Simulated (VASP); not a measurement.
# SrC2 (I4/mmm) in VASP: a series of runs

The runs below take SrC2 through single point, relaxation of cell and atoms, with PBEsol.

Program: VASP 6.6.1. These are calculated values, not measurements. Logs are shortened: lines on timing, memory, paths and dates and some standing lists are left out, and cuts for length are marked.

## 1. The cell of the first run

Symmetry: I4/mmm, No. 139, tetragonal system. Conventional cell: a = 3.945 Å, b = 3.945 Å, c = 6.649 Å, α = 90.00°, β = 90.00°, γ = 90.00°. Sr (site symmetry 4/mmm) has 10 C at 2.70 to 2.86 Å within 3.6 Å. Within 1.7 Å of C (site symmetry 4mm) lie 1 C at 1.26 Å.

## 2. Single point, PBEsol

Contents of INCAR:

```
PREC = Accurate ; ENCUT = 600
EDIFF = 1E-6 ; ISMEAR = 0
SIGMA = 0.01 ; LREAL = False
LASPH = True ; NELM = 120
ALGO = Normal ; ISIF = 2
LWAVE = False ; LCHARG = False
GGA = PS ; NBANDS = 16
GGA_COMPAT = False
```

Contents of KPOINTS:

```
Automatic mesh
0
Gamma
  6 6 6
```

Contents of POSCAR:

```
SrC2
1.0
   -1.9726430985      1.9726430985      3.3243936841
    1.9726430985     -1.9726430985      3.3243936841
    1.9726430985      1.9726430985     -3.3243936841
Sr C
1 2
Direct
    0.0000000000      0.0000000000      0.0000000000
    0.4054629535      0.4054629535      0.0000000000
    0.5945370465      0.5945370465      0.0000000000
```

Potentials or basis: VASP PAW PBE potentials, release 64 (Sr_sv, C).

Run with:

```sh
> cat potpaw_PBE.64/Sr_sv/POTCAR potpaw_PBE.64/C/POTCAR > POTCAR
> mpirun -np 1 vasp_std > vasp.out
```

OUTCAR:

```text
PREC = Accurate
   ENCUT = 600
   EDIFF = 1E-6
   ISMEAR = 0
   LREAL = False
   LASPH = True
   NELM = 120
   ISIF = 2
   GGA = PS

 ion  position               nearest neighbor table
   1  0.000  0.000  0.000-   2 2.70   3 2.70   3 2.86   3 2.86   2 2.86   2 2.86   3 2.86   3 2.86
                             2 2.86   2 2.86
   2  0.405  0.405  0.000-   3 1.26   1 2.70   1 2.86   1 2.86   1 2.86   1 2.86
   3  0.595  0.595  0.000-   2 1.26   1 2.70   1 2.86   1 2.86   1 2.86   1 2.86

  LATTYP: Found a body centered tetragonal cell.
 ALAT       =     3.9452861970
 C/A-ratio  =     1.6852484297

  Lattice vectors:

 A1 = (  -1.9726430985,   1.9726430985,   3.3243936841)
 A2 = (   1.9726430985,  -1.9726430985,   3.3243936841)
 A3 = (   1.9726430985,   1.9726430985,  -3.3243936841)

Analysis of symmetry for initial positions (statically):
=====================================================================
 Subroutine PRICEL returns:
 Original cell was already a primitive cell.

 Routine SETGRP: Setting up the symmetry group for a
 body centered tetragonal supercell.

 Subroutine GETGRP returns: Found 16 space group operations
 (whereof 16 operations were pure point group operations)
 out of a pool of 16 trial point group operations.

The static configuration has the point symmetry D_4h.

Analysis of symmetry for dynamics (positions and initial velocities):
=====================================================================
 Subroutine PRICEL returns:
 Original cell was already a primitive cell.

 Routine SETGRP: Setting up the symmetry group for a
 body centered tetragonal supercell.

 Subroutine GETGRP returns: Found 16 space group operations
 (whereof 16 operations were pure point group operations)
 out of a pool of 16 trial point group operations.

The dynamic configuration has the point symmetry D_4h.

 Subroutine INISYM returns: Found 16 space group operations
 (whereof 16 operations are pure point group operations),
 and found     1 'primitive' translations

----------------------------------------------------------------------------------------

                                     Primitive cell

  volume of cell :      51.7451

  direct lattice vectors                    reciprocal lattice vectors
    -1.972643099  1.972643099  3.324393684     0.000000000  0.253467036  0.150403366
     1.972643099 -1.972643099  3.324393684     0.253467036  0.000000000  0.150403366
     1.972643099  1.972643099 -3.324393684     0.253467036  0.253467036  0.000000000

  length of vectors
     4.339842734  4.339842734  4.339842734     0.294731592  0.294731592  0.358456520

  position of ions in fractional coordinates (direct lattice)
     0.000000000  0.000000000  0.000000000
     0.405462953  0.405462953  0.000000000
     0.594537047  0.594537047  0.000000000

  ion indices of the primitive-cell ions
   primitive index   ion index
                 1           1
                 2           2
                 3           3

----------------------------------------------------------------------------------------

 KPOINTS: Automatic mesh

Automatic generation of k-mesh.
 Grid dimensions read from file:
 generate k-points for:    6    6    6

 Generating k-lattice:

  Cartesian coordinates                     Fractional coordinates (reciprocal lattice)
     0.000000000  0.042244506  0.025067228     0.166666667  0.000000000 -0.000000000
     0.042244506  0.000000000  0.025067228     0.000000000  0.166666667 -0.000000000
     0.042244506  0.042244506  0.000000000     0.000000000  0.000000000  0.166666667

  Length of vectors
     0.049121932  0.049121932  0.059742753

  Shift w.r.t. Gamma in fractional coordinates (k-lattice)
     0.000000000  0.000000000  0.000000000

 Subroutine IBZKPT returns following result:
 ===========================================

 Found     30 irreducible k-points:

 Following reciprocal coordinates:
            Coordinates               Weight
  0.000000  0.000000  0.000000      1.000000
  0.166667  0.000000 -0.000000      8.000000
  0.333333  0.000000 -0.000000      8.000000
  0.500000  0.000000 -0.000000      4.000000
  0.166667  0.166667 -0.000000      8.000000
  0.333333  0.166667 -0.000000     16.000000
[... 16 lines left out ...]
 -0.333333 -0.333333  0.166667      8.000000
 -0.166667 -0.333333  0.166667      8.000000
 [... further k-points ...]
   k-points           NKPTS =     30   k-points in BZ     NKDIM =     30   number of bands    NBANDS=     16
   number of dos      NEDOS =    301   number of ions     NIONS =      3
   total plane-waves  NPLWV =  46656
   dimension x,y,z NGX =    36 NGY =   36 NGZ =   36
   dimension x,y,z NGXF=    72 NGYF=   72 NGZF=   72
   ions per type =               1   2
   NGX,Y,Z   is equivalent  to a cutoff of  13.79, 13.79, 13.79 a.u.
   NGXF,Y,Z  is equivalent  to a cutoff of  27.58, 27.58, 27.58 a.u.
 SYSTEM =  unknown system
   PREC   = accura    normal or accurate (medium, high low for compatibility)
   ISTART =      0    job   : 0-new  1-cont  2-samecut
   ICHARG =      2    charge: 1-file 2-atom 10-const
   ISPIN  =      1    spin polarized calculation?
   LNONCOLLINEAR =      F non collinear calculations
   LSORBIT =      F    spin-orbit coupling
   LASPH  =      T    aspherical Exc in radial PAW
   ENCUT  =  600.0 eV  44.10 Ry    6.64 a.u.   8.67  8.67  8.67*2*pi/ulx,y,z
   NELM   =    120;   NELMIN=  2; NELMDL= -5     # of ELM steps
   EDIFF  = 0.1E-05   stopping-criterion for ELM
   LREAL  =      F    real-space projection
   EDIFFG = 0.1E-04   stopping-criterion for IOM
   NSW    =      0    number of steps for IOM
   IBRION =     -1    ionic relax: 0-MD 1-quasi-New 2-CG
   NFREE  =      0    steps in history (QN), initial steepest desc. (CG)
   ISIF   =      2    stress and relaxation
   ISYM   =      2    0-nonsym 1-usesym 2-fastsym
   POTIM  = 0.5000    time-step for ionic-motion
   TEBEG  =    0.0;   TEEND  =   0.0 temperature during run
   PSTRESS=    0.0 pullay stress
   NELECT =      18.0000    total number of electrons
   NUPDOWN=      -1.0000    fix difference up-down
   EMIN   =  10.00;   EMAX   =-10.00  energy-range for DOS
   EFERMI =   0.00;   METHOD = LEGACY
   ISMEAR =     0;   SIGMA  =   0.01  broadening in eV -4-tet -1-fermi 0-gaus
   EFERMI_NEDOS =   21; number of points for ismear=-14 and -15
   IALGO  =     38    algorithm
   IMIX   =      4    mixing-type and parameters
     AMIX     =   0.40;   BMIX     =  1.00
     AMIX_MAG =   1.60;   BMIX_MAG =  1.00
  volume/ion in A,a.u.               =      17.25       116.40
  Fermi-wavevector in a.u.,A,eV,Ry     =   1.151355  2.175745 18.036126  1.325618
  Thomas-Fermi vector in A             =   2.288013
   LORBIT       =      0    0 simple, 1 ext, 2 COOP (PROOUT), +10 PAW based schemes
   GGA     = PS    functional components
   LHFCALC =     F    Hartree Fock is set to
   AEXX    =    0.0000 exact exchange contribution
   IVDW    =     0    specifies the selected vdW correction
   LEPSILON=     F    determine dielectric tensor
   LRPA    =     F    only Hartree local field effects (RPA)
 non-spin polarized calculation
 Gauss-broadening in eV      SIGMA  =   0.01
  energy-cutoff  :      600.00
  volume of cell :       51.75
 maximum number of plane-waves:      1742
 NGX is ok and might be reduce to    36
   NGX = 17   NGY = 17   NGZ = 17

 number of electron      18.0000000 magnetization

 Free energy of the ion-electron system (eV)
  ---------------------------------------------------
  ext. energy  EPLUGINS =         0.00000000
  ---------------------------------------------------
  free energy    TOTEN  =       -20.78189868 eV

  energy without entropy =      -20.78189868  energy(sigma->0) =      -20.78189868

 E-fermi :   1.1898     XC(G=0):  -9.5973

 val. band max:        1.1247298774   @ k =  -0.3333  -0.3333   0.3333
 cond. band min:       2.2996477183   @ k =   0.5000   0.5000  -0.0000
 fundamental gap:      1.1749178409
 Fermi energy:         1.1897724041

 k-point     1 :       0.0000    0.0000    0.0000
  band No.  band energies     occupation
      1     -31.6716      2.00000
      2     -13.6926      2.00000
      3     -13.6926      2.00000
      4     -13.5865      2.00000
      5     -11.5035      2.00000
      6      -1.3124      2.00000
[... 8 lines left out ...]
     15      11.2315      0.00000
     16      11.3867      0.00000

 k-point     2 :       0.1667    0.0000   -0.0000
  band No.  band energies     occupation
      1     -31.6646      2.00000
      2     -13.8983      2.00000
      3     -13.6874      2.00000
      4     -13.6131      2.00000
      5     -11.2547      2.00000
      6      -2.0366      2.00000
[... 8 lines left out ...]
     15      11.0224      0.00000
     16      11.2052      0.00000

 k-point     3 :       0.3333    0.0000   -0.0000
  band No.  band energies     occupation
      1     -31.6505      2.00000
      2     -14.2350      2.00000
      3     -13.6766      2.00000
      4     -13.6526      2.00000
      5     -10.8396      2.00000
      6      -2.6624      2.00000
[... 8 lines left out ...]
     15       9.9492      0.00000
     16      10.4273      0.00000

 k-point     4 :       0.5000    0.0000   -0.0000
  band No.  band energies     occupation
      1     -31.6434      2.00000
      2     -14.3778      2.00000
      3     -13.6715      2.00000
      4     -13.6711      2.00000
      5     -10.6552      2.00000
      6      -2.9144      2.00000
[... 8 lines left out ...]
     15      10.1777      0.00000
     16      10.3724      0.00000

 k-point     5 :       0.1667    0.1667   -0.0000
  band No.  band energies     occupation
      1     -31.6563      2.00000
      2     -13.9830      2.00000
      3     -13.7726      2.00000
      4     -13.6413      2.00000
      5     -11.0878      2.00000
      6      -2.5362      2.00000
[... 8 lines left out ...]
     15       9.9037      0.00000
     16      10.6902      0.00000

 k-point     6 :       0.3333    0.1667   -0.0000
  band No.  band energies     occupation
      1     -31.6437      2.00000
      2     -14.1954      2.00000
      3     -13.7827      2.00000
      4     -13.6730      2.00000
      5     -10.8716      2.00000
      6      -2.7589      2.00000
[... 8 lines left out ...]
     15      10.2992      0.00000
     16      10.4868      0.00000
[... 267 lines left out ...]
 k-point    21 :      -0.3333    0.5000    0.1667
  band No.  band energies     occupation
      1     -31.6398      2.00000
      2     -14.1636      2.00000
      3     -13.8053      2.00000
      4     -13.7601      2.00000
      5     -10.8831      2.00000
      6      -2.4890      2.00000
[... 8 lines left out ...]
     15       9.8823      0.00000
     16      11.0204      0.00000

 k-point    22 :      -0.1667    0.5000    0.1667
  band No.  band energies     occupation
      1     -31.6452      2.00000
      2     -14.2486      2.00000
      3     -13.7321      2.00000
      4     -13.6947      2.00000
      5     -10.8065      2.00000
      6      -2.7949      2.00000
[... 8 lines left out ...]
     15       9.7882      0.00000
     16      10.5190      0.00000

 k-point    23 :      -0.3333   -0.3333    0.1667
  band No.  band energies     occupation
      1     -31.6484      2.00000
      2     -14.0066      2.00000
      3     -13.8146      2.00000
      4     -13.7457      2.00000
      5     -11.0346      2.00000
      6      -2.7654      2.00000
[... 8 lines left out ...]
     15      10.1095      0.00000
     16      10.4729      0.00000

 k-point    24 :      -0.1667   -0.3333    0.1667
  band No.  band energies     occupation
      1     -31.6567      2.00000
      2     -13.9674      2.00000
      3     -13.7143      2.00000
      4     -13.7063      2.00000
      5     -11.1513      2.00000
      6      -2.7780      2.00000
[... 8 lines left out ...]
     15       9.8806      0.00000
     16      10.3673      0.00000

 [... further k-points ...]

------------------------ aborting loop because EDIFF is reached ----------------------------------------

  FORCE on cell =-STRESS in cart. coord.  units (eV):
  Direction    XX          YY          ZZ          XY          YZ          ZX
  --------------------------------------------------------------------------------------
  -------------------------------------------------------------------------------------
  Total        1.3486125      1.3486125      1.5203809      0.0000000      0.0000000      0.0000000
  in kB       41.7569045     41.7569045     47.0753457      0.0000000      0.0000000      0.0000000
  external PRESSURE =      43.5297182 kB  Pullay stress =       0.0000000 kB

 VOLUME and BASIS-vectors are now :
 -----------------------------------------------------------------------------
  energy-cutoff  :      600.00
  volume of cell :       51.75
      direct lattice vectors                 reciprocal lattice vectors
    -1.972643099  1.972643099  3.324393684     0.000000000  0.253467036  0.150403366
     1.972643099 -1.972643099  3.324393684     0.253467036  0.000000000  0.150403366
     1.972643099  1.972643099 -3.324393684     0.253467036  0.253467036  0.000000000

 POSITION                                       TOTAL-FORCE (eV/Angst)
 -----------------------------------------------------------------------------------
      0.00000      0.00000      0.00000        -0.000000     -0.000000     -0.000000
      0.00000      0.00000      2.69584        -0.000000     -0.000000     -0.131538
      0.00000      0.00000      3.95295         0.000000      0.000000      0.131538
 -----------------------------------------------------------------------------------
    total drift:                                0.000000      0.000000      0.000000

  FREE ENERGIE OF THE ION-ELECTRON SYSTEM (eV)
  ---------------------------------------------------
  free  energy   TOTEN  =       -20.7818986835 eV

  energy  without entropy=      -20.7818986835  energy(sigma->0) =      -20.78189868
```

It took 15 s on 1 thread of Intel Xeon 6975P-C (Granite Rapids), shared host; peak memory 0.21 GiB.

Results:

```
Free energy            : -20.7819 eV
Pressure               : 4.4 GPa
Largest force          : 0.132 eV/Å
Band gap on the k mesh : 1.17 eV (least direct gap 2.09 eV)
```

Forces on the atoms (eV/Å):
```
Sr   0.000  0.000  0.000
C    0.000  0.000 -0.132
C    0.000  0.000  0.132
```

Caveat: the cell stands under pressure; the PAW data sets were made with another functional, which shifts forces and pressure a little. A k mesh can miss the band edges.

## 3. Single point, PBEsol

This run uses another cell than the first one, of 17.78 Å³/atom.

Contents of INCAR:

```
  PREC = Accurate
  ENCUT = 600
  EDIFF = 1E-6
  ISMEAR = 0
  SIGMA = 0.01
  LREAL = False
  LASPH = True
  NELM = 120
  ALGO = Normal
  ISIF = 2
  LWAVE = False
  LCHARG = False
  GGA = PS
  NBANDS = 16
  GGA_COMPAT = False
```

KPOINTS is that of step 2.

Contents of POSCAR:

```
SrC2
1.0
   -1.9959707677      1.9959707677      3.3470485642
    1.9959707677     -1.9959707677      3.3470485642
    1.9959707677      1.9959707677     -3.3470485642
Sr C
1 2
Direct
    0.0000000000      0.0000000000      0.0000000000
    0.4060065820      0.4060065820      0.0000000000
    0.5939934180      0.5939934180      0.0000000000
```

Potentials or basis: VASP PAW PBE potentials, release 64 (Sr_sv, C).

Run with:

```sh
> cat potpaw_PBE.64/Sr_sv/POTCAR potpaw_PBE.64/C/POTCAR > POTCAR
> mpirun -np 1 vasp_std > vasp.out
```

It took 15 s on 1 thread of Intel Xeon 6975P-C (Granite Rapids), shared host; peak memory 0.22 GiB.

The run converged. Its results:

```
Free energy            : -20.8147 eV
Pressure               : 2.4 GPa
Largest force          : 0.139 eV/Å
Band gap on the k mesh : 1.30 eV (least direct gap 2.17 eV)
```

Forces in eV/Å, atoms in the order of the input:
```
Sr   0.000  0.000  0.000
C    0.000  0.000 -0.139
C    0.000  0.000  0.139
```

Stress tensor (GPa, compression positive):
```
2.19 0.00 0.00
0.00 2.19 0.00
0.00 0.00 2.71
```

Levels at points of the mesh, in eV from the valence-band top:
```csv
k point,band 6,band 7,band 8,band 9,band 10,band 11,band 12,band 13
"(0.00, 0.00, 0.00)",-2.35,-2.32,-0.87,-0.87,3.35,3.35,4.49,5.59
"(0.50, 0.00, 0.00)",-3.94,-2.31,-1.81,-0.35,4.78,5.87,6.64,7.27
"(0.50, 0.50, 0.00)",-2.79,-1.95,-1.19,-0.87,1.30,5.93,7.71,9.05
"(0.50, 0.50, 0.50)",-3.75,-1.26,-1.26,-0.01,3.19,6.33,6.87,6.87
```

Caveat: the PAW data sets were made with another functional, which shifts forces and pressure a little. Expect the measured gap to be larger: semilocal functionals such as PBEsol lack the derivative discontinuity.

(Part 1 of 2 ends here.)
